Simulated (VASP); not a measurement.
**TiSeS under changes of volume**

One of the cells (22.149 Å³/atom); the others are scaled copies at fixed shape and fractional positions:

```
CELL_PARAMETERS angstrom
3.51137 0.00000 0.00000
-1.75568 3.04094 0.00000
0.00000 0.00000 6.22283
ATOMIC_POSITIONS crystal
Se 0.66667 0.33333 0.24321
Ti 0.33333 0.66667 0.98598
S 0.00000 0.00000 0.77081
```

The cell comes from a database or a generator and needn't be the stable form of this composition.

| Quantity | Value |
| --- | --- |
| Program | VASP 6.6.1 |
| Functional | PBEsol |
| Potentials or basis | VASP PAW PBE potentials, release 64 (Se, Ti_sv, S) |
| Cutoff | 520 eV |
| k mesh | 9 × 9 × 5 |
| Occupations | fermi-dirac, width 0.05 eV |
| Spin | no spin polarisation |

```tsv
volume (Å³/atom)	energy over the lowest point (meV/atom)	pressure (GPa)	largest force (eV/Å)
20.412	?	?	?
20.846	0.00	0.8	0.518
21.280	0.24	-1.0	0.278
22.149	14.44	-4.2	0.308
22.583	27.51	-5.5	0.499
23.017	44.02	-6.7	0.677
```

What does the run at 20.412 Å³/atom give?

Energy over the lowest point 5.02 meV/atom; pressure 2.9 GPa; largest force 0.775 eV/Å.

Worked out: A Birch-Murnaghan fit of order 3 (a polynomial in V^(-2/3)) to the other rows has its minimum at 21.04 Å³/atom with B0 = V·E''(V) = 90 GPa and B' = 4.1 at fixed shape and positions, which overstates the stiffness. It gives 5.01 meV/atom at 20.412 Å³/atom, against the run's 5.02, and -dE/dV = 2.9 GPa, against 2.9.

Energies are extrapolated to zero smearing.

Caveats: the PAW data sets were made with another functional, which shifts forces and pressure a little; this functional lacks dispersion, which binds the layers, so the pressure and a relaxed spacing across them are unreliable.

Timing: 5 timed runs behind this (PBEsol equation of state; inputs of 3 atoms) took 41 to 42 s of wall time each (median 41 s), on one MPI rank of Intel Xeon Platinum 8488C (Sapphire Rapids). Launch command: `mpirun -np 1 vasp_std > vasp.out`. The hosts were shared with other jobs, which can slow a run.
